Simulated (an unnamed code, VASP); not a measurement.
# TbCo2: VASP beside the unnamed code

Aim: how closely do two programs agree when they are given the same cell, functional and k mesh?

Program: the unnamed code. Level of theory: plane waves, with VASP 6.6.1 beside it; single point at PBEsol. Results are calculated unless marked as measured.

The database entry behind the starting cell has ideal inner coordinates that were not refined, so it need not match the best structure at ambient conditions.

In doubt: a part-filled 4f shell, where there is one, can sit in one of many states, so energies may not be the lowest and differences between runs may mislead; derivatives with an open 4f shell can jump between states, which bears on forces and vibrations.

## 1. The starting structure

Symmetry: R-3m, No. 166, trigonal system. The conventional cell has a = 5.090 Å, b = 5.090 Å, c = 12.520 Å, α = 90.00°, β = 90.00°, γ = 120.00°. Nearest to Tb lie 12 Co at 2.98 to 2.99 Å and 4 Tb at 3.12 to 3.13 Å. Nearest to Co lie 6 Co at 2.55 Å and 6 Tb at 2.98 Å. Nearest to Co lie 6 Co at 2.54 to 2.55 Å and 6 Tb at 2.99 Å. Farther neighbours are not listed.

As a file:

```xyz
6
Lattice="2.5450 1.4694 4.1733 -2.5450 1.4694 4.1733 0.0000 -2.9387 4.1733" Properties=species:S:1:pos:R:3 pbc="T T T"
Tb    0.0000    0.0000   10.9550
Tb    0.0000    0.0000    1.5650
Co    0.0000    0.0000    6.2600
Co    1.2725   -0.7347    4.1733
Co   -1.2725   -0.7347    4.1733
Co    0.0000    1.4694    4.1733
```

## 2. VASP: single point, PBEsol

A single point gives forces, pressure and levels at one fixed geometry, so differences don't come from the geometry; what else differs is listed under the comparison.

Lines of VASP's logs that name or quote its potential files are left out.

Input file INCAR:

```
SYSTEM = TbCo2
PREC = Accurate
ENCUT = 410
EDIFF = 1E-06
NELM = 150
ISMEAR = 0
SIGMA = 0.1
LREAL = .FALSE.
ALGO = Normal
GGA = PS
NBANDS = 58
ISPIN = 2
MAGMOM = 6 -6 2 -2 2 -2
LASPH = .TRUE.
LMAXMIX = 6
AMIX = 0.2
BMIX = 1E-04
AMIX_MAG = 0.8
BMIX_MAG = 1E-04
LORBIT = 11
LWAVE = .FALSE.
LCHARG = .FALSE.
KPAR = 2
NEDOS = 1200
```

Input file POSCAR:

```
TbCo2
1.0
    2.5450000000      1.4693564351      4.1733333333
   -2.5450000000      1.4693564351      4.1733333333
    0.0000000000     -2.9387128702      4.1733333333
Tb Co
2 4
Direct
    0.8750000000      0.8750000000      0.8750000000
    0.1250000000      0.1250000000      0.1250000000
    0.5000000000      0.5000000000      0.5000000000
    0.5000000000      0.0000000000      0.5000000000
    0.0000000000      0.5000000000      0.5000000000
    0.5000000000      0.5000000000      0.0000000000
```

Input file KPOINTS:

```
Automatic mesh
0
Gamma
4 4 4
0 0 0
```

Potentials, in the order of the species: Tb and Co (PBE family, release 64).

Run with:

```bash
mpirun -np 2 vasp_std
```

Numbers of over 12 decimals in the logs are rounded to 6 here.

Output:

```text
[banner, memory and clock lines left out]
running    2 mpi-ranks, on    1 nodes
 distrk:  each k-point on    1 cores,    2 groups
 distr:  one band on    1 cores,    1 groups

 POSCAR found type information on POSCAR TbCo
 POSCAR found :  2 types and       6 ions
|                                                                             |
|               ----> ADVICE to this user running VASP <----                  |
|                                                                             |
|     You enforced a specific xc type in the INCAR file but a different       |
|     [... a line on the potential file left out ...]
|     I HOPE YOU KNOW WHAT YOU ARE DOING!                                     |
|                                                                             |

 LDA part: xc-table for (Slater+PW92), standard interpolation
 POSCAR, INCAR and KPOINTS ok, starting setup
 FFT: planning ... GRIDC
 FFT: planning ... GRID_SOFT
 FFT: planning ... GRID
 WAVECAR not read
 entering main loop
       N       E                     dE             d eps       ncg     rms          rms(c)
DAV:   1     0.504277671768E+03    0.50428E+03   -0.21601E+04  8606   0.459E+03
DAV:   2     0.844815886087E+02   -0.41980E+03   -0.36743E+03  6634   0.537E+02
DAV:   3    -0.347423807725E+02   -0.11922E+03   -0.10582E+03  6096   0.198E+02
DAV:   4    -0.542770213692E+02   -0.19535E+02   -0.18693E+02  8630   0.833E+01
DAV:   5    -0.584049632884E+02   -0.41279E+01   -0.40708E+01 10760   0.316E+01    0.116E+02
DAV:   6    -0.635604585170E+02   -0.51555E+01   -0.64574E+01  8876   0.115E+02    0.571E+01
DAV:   7    -0.918374035280E+02   -0.28277E+02   -0.63985E+01  8542   0.392E+02    0.224E+02
DAV:   8    -0.583524377610E+02    0.33485E+02   -0.92731E+00  9008   0.886E+01    0.153E+02
DAV:   9    -0.563419828668E+02    0.20105E+01   -0.98579E+01  8132   0.157E+02    0.551E+01
DAV:  10    -0.554245792422E+02    0.91740E+00   -0.29042E+00 10808   0.416E+01    0.784E+01
DAV:  11    -0.568568409557E+02   -0.14323E+01   -0.17783E+00 10880   0.310E+01    0.814E+01
DAV:  12    -0.569338682690E+02   -0.77027E-01   -0.45932E-01  8912   0.289E+00    0.824E+01
DAV:  13    -0.576167465088E+02   -0.68288E+00   -0.52772E-01  9418   0.143E+01    0.913E+01
DAV:  14    -0.578587703670E+02   -0.24202E+00   -0.14652E-01  9870   0.842E+00    0.951E+01
[...]
DAV:  53    -0.516021538332E+02   -0.10812E-04   -0.14788E-05 10044   0.456E-02    0.187E-01
DAV:  54    -0.516021692920E+02   -0.15459E-04   -0.99697E-06  5420   0.671E-02    0.184E-01
DAV:  55    -0.516021455577E+02    0.23734E-04   -0.38036E-05  6730   0.995E-02    0.163E-01
DAV:  56    -0.516021631921E+02   -0.17634E-04   -0.47454E-05  7536   0.100E-01    0.948E-02
DAV:  57    -0.516021728803E+02   -0.96882E-05   -0.38052E-05  6458   0.914E-02    0.124E-01
DAV:  58    -0.516021783680E+02   -0.54877E-05   -0.70091E-06  5816   0.391E-02    0.135E-01
DAV:  59    -0.516021810380E+02   -0.26700E-05   -0.49091E-06  4000   0.453E-02    0.126E-01
DAV:  60    -0.516021805992E+02    0.43879E-06   -0.27022E-06  4376   0.267E-02
   1 F= -.51602181E+02 E0= -.51553174E+02  d E =-.980134E-01  mag=     0.0385
```

Parts of OUTCAR (step 2):

```text
ion  position               nearest neighbor table
   1  0.875  0.875  0.875-   3 2.98   3 2.98   3 2.98   6 2.99   6 2.99   4 2.99   5 2.99   4 2.99
                             5 2.99   4 2.99   5 2.99   6 2.99   2 3.12   2 3.12   2 3.12   2 3.13
   2  0.125  0.125  0.125-   3 2.98   3 2.98   3 2.98   6 2.99   6 2.99   5 2.99   4 2.99   4 2.99
                             5 2.99   5 2.99   4 2.99   6 2.99   1 3.12   1 3.12   1 3.12   1 3.13
   3  0.500  0.500  0.500-   4 2.55   5 2.55   4 2.55   5 2.55   6 2.55   6 2.55   1 2.98   2 2.98
                             1 2.98   2 2.98   1 2.98   2 2.98
   4  0.500  0.000  0.500-   5 2.54   5 2.54   6 2.55   6 2.55   3 2.55   3 2.55   1 2.99   2 2.99
                             1 2.99   2 2.99   1 2.99   2 2.99
   5  0.000  0.500  0.500-   4 2.54   4 2.54   6 2.55   6 2.55   3 2.55   3 2.55   2 2.99   1 2.99
                             2 2.99   1 2.99   1 2.99   2 2.99
   6  0.500  0.500  0.000-   4 2.55   5 2.55   4 2.55   5 2.55   3 2.55   3 2.55   1 2.99   2 2.99
                             1 2.99   2 2.99   1 2.99   2 2.99

  LATTYP: Found a trigonal (rhomboedric) cell.
 ALAT       =     5.1041889115
 COS(alpha) =     0.5027759925

 Subroutine GETGRP returns: Found 12 space group operations
 (whereof 12 operations were pure point group operations)

The static configuration has the point symmetry D_3d.

 Found     24 irreducible k-points:

   k-points           NKPTS =     24   k-points in BZ     NKDIM =     24   number of bands    NBANDS=     58

   dimension x,y,z NGX =    36 NGY =   36 NGZ =   36
   dimension x,y,z NGXF=    72 NGYF=   72 NGZF=   72

   ENCUT  =  410.0 eV  30.13 Ry    5.49 a.u.   8.43  8.43  8.43*2*pi/ulx,y,z

   NELECT =      74.0000    total number of electrons

 k-points in reciprocal lattice and weights: Automatic mesh
   0.00000000  0.00000000  0.00000000       0.016
   0.25000000  0.00000000 -0.00000000       0.031
   0.00000000  0.25000000 -0.00000000       0.062
   0.50000000  0.00000000 -0.00000000       0.016
   0.00000000  0.50000000 -0.00000000       0.031
   0.25000000  0.25000000 -0.00000000       0.062
   0.00000000  0.25000000  0.25000000       0.031
   0.50000000  0.25000000 -0.00000000       0.062
   0.00000000  0.50000000  0.25000000       0.062
[...]
0.50000000  0.25000000 -0.25000000       0.031
   0.50000000  0.50000000  0.50000000       0.016

 average (electrostatic) potential at core
       1 -38.2258       2 -38.2278       3 -81.3405       4 -81.3419       5 -81.3418
       6 -81.3419

 E-fermi :   6.4150

 spin component 1
 k-point     1 :       0.0000    0.0000    0.0000
  band No.  band energies     occupation
    ...
     31       6.0288      1.00000
     32       6.0290      1.00000
     33       6.0349      1.00000
     34       6.0905      1.00000
     35       6.0909      1.00000
     36       6.5384      0.04052
     37       6.5388      0.04004
     38       6.5405      0.03797
     39       6.5542      0.02456
     40       6.6365      0.00087
    ...

 k-point     2 :       0.2500    0.0000   -0.0000
  band No.  band energies     occupation
    ...
     34       6.0206      1.00000
     35       6.2211      0.99696
     36       6.2295      0.99565
     37       6.3846      0.66633
     38       6.3847      0.66585
     39       6.5141      0.08057
     40       6.5786      0.01034
     41       6.7068      0.00002
     42       6.7068      0.00002
     43       6.7656      0.00000
    ...

 k-point     3 :       0.0000    0.2500   -0.0000
  band No.  band energies     occupation
    ...
     34       6.0193      1.00000
     35       6.2202      0.99707
     36       6.2281      0.99589
     37       6.3845      0.66725
     38       6.3851      0.66376
     39       6.5129      0.08323
     40       6.5791      0.01017
     41       6.7063      0.00002
     42       6.7077      0.00002
     43       6.7658      0.00000
    ...

 k-point     4 :       0.5000    0.0000   -0.0000
  band No.  band energies     occupation
    ...
     32       5.9332      1.00000
     33       5.9770      1.00000
     34       5.9933      1.00000
     35       6.2018      0.99871
     36       6.2084      0.99826
     37       6.4255      0.44142
     38       6.4256      0.44046
     39       6.4789      0.18337
     40       6.6122      0.00265
     41       6.7099      0.00002
    ...

 k-point     5 :       0.0000    0.5000   -0.0000
  band No.  band energies     occupation
    ...
     32       5.9328      1.00000
     33       5.9762      1.00000
     34       5.9918      1.00000
     35       6.2009      0.99877
     36       6.2070      0.99837
     37       6.4252      0.44290
     38       6.4258      0.43970
     39       6.4776      0.18814
     40       6.6126      0.00260
     41       6.7098      0.00002
    ...

 k-point     6 :       0.2500    0.2500   -0.0000
  band No.  band energies     occupation
    ...
     33       5.8039      1.00000
     34       6.0485      1.00000
     35       6.2479      0.99096
     36       6.2505      0.99003
     37       6.2540      0.98860
     38       6.4168      0.49032
     39       6.5839      0.00848
     40       6.5870      0.00750
     41       6.6079      0.00319
     42       6.6306      0.00115
    ...

  Total       -8.3369015     -8.3361512     -8.6129887     -0.0006498     -0.0004465     -0.0007734
  in kB     -142.6480977   -142.6352593   -147.3720717     -0.0111184     -0.0076406     -0.0132333
  external PRESSURE =    -144.2184762 kB  Pullay stress =       0.0000000 kB

  energy-cutoff  :      410.00
  volume of cell :       93.64
      direct lattice vectors                 reciprocal lattice vectors
     2.545000000  1.469356435  4.173333333     0.196463654  0.113428344  0.079872204
    -2.545000000  1.469356435  4.173333333    -0.196463654  0.113428344  0.079872204
     0.000000000 -2.938712870  4.173333333     0.000000000 -0.226856687  0.079872204

 POSITION                                       TOTAL-FORCE (eV/Angst)
 -----------------------------------------------------------------------------------
      0.00000      0.00000     10.95500        -0.000427     -0.000246      0.020730
      0.00000      0.00000      1.56500        -0.000273     -0.000158     -0.020339
      0.00000      0.00000      6.26000         0.000297      0.000171      0.000113
      1.27250     -0.73468      4.17333         0.000142      0.000285     -0.000098
     -1.27250     -0.73468      4.17333        -0.000056     -0.000032     -0.000308
      0.00000      1.46936      4.17333         0.000317     -0.000020     -0.000098
 -----------------------------------------------------------------------------------
    total drift:                               -0.000090     -0.000052      0.000125

  FREE ENERGIE OF THE ION-ELECTRON SYSTEM (eV)
  ---------------------------------------------------
  free  energy   TOTEN  =       -51.6021805992 eV

  energy  without entropy=      -51.5041672008  energy(sigma->0) =      -51.55317390

 total charge
# of ion       s       p       d       f       tot
--------------------------------------------------
    1        2.073   5.611   0.642   7.997  16.323
    2        2.073   5.611   0.642   7.999  16.325
    3        0.489   0.394   7.283   0.000   8.166
    4        0.490   0.396   7.282   0.000   8.167
    5        0.490   0.396   7.282   0.000   8.167
    6        0.490   0.396   7.282   0.000   8.167
--------------------------------------------------
tot          6.104  12.803  30.412  15.996  65.314

 magnetization (x)
# of ion       s       p       d       f       tot
--------------------------------------------------
    1        0.003  -0.050   0.067   5.827   5.847
    2       -0.003   0.050  -0.069  -5.825  -5.847
    3       -0.000  -0.000   0.013   0.000   0.012
    4       -0.000  -0.000   0.010   0.000   0.009
    5       -0.000  -0.000   0.015   0.000   0.015
    6       -0.000  -0.000   0.010   0.000   0.009
--------------------------------------------------
tot         -0.000  -0.001   0.044   0.002   0.045

[... 6 further parts left out ...]
```

The magnetic state follows from one typed start and may not be the lowest. The k-mesh is coarse for a metal. Without U or exact exchange, f electrons of an open shell come out too delocalised.

(Continued in part 2 of 2.)

[Lines on the potential files, build, host, timing and source positions are cut from VASP's logs without a mark.]

[Logs are printed without paths, hosts, clocks, repeated set-up lines and the standing remarks that a program may print on its own settings, such as how far it seeks lower states.]

[Hosts, paths, dates, database ids (printed as entryN), source tags and the programs' standing remarks are cut or masked in the printed files.]
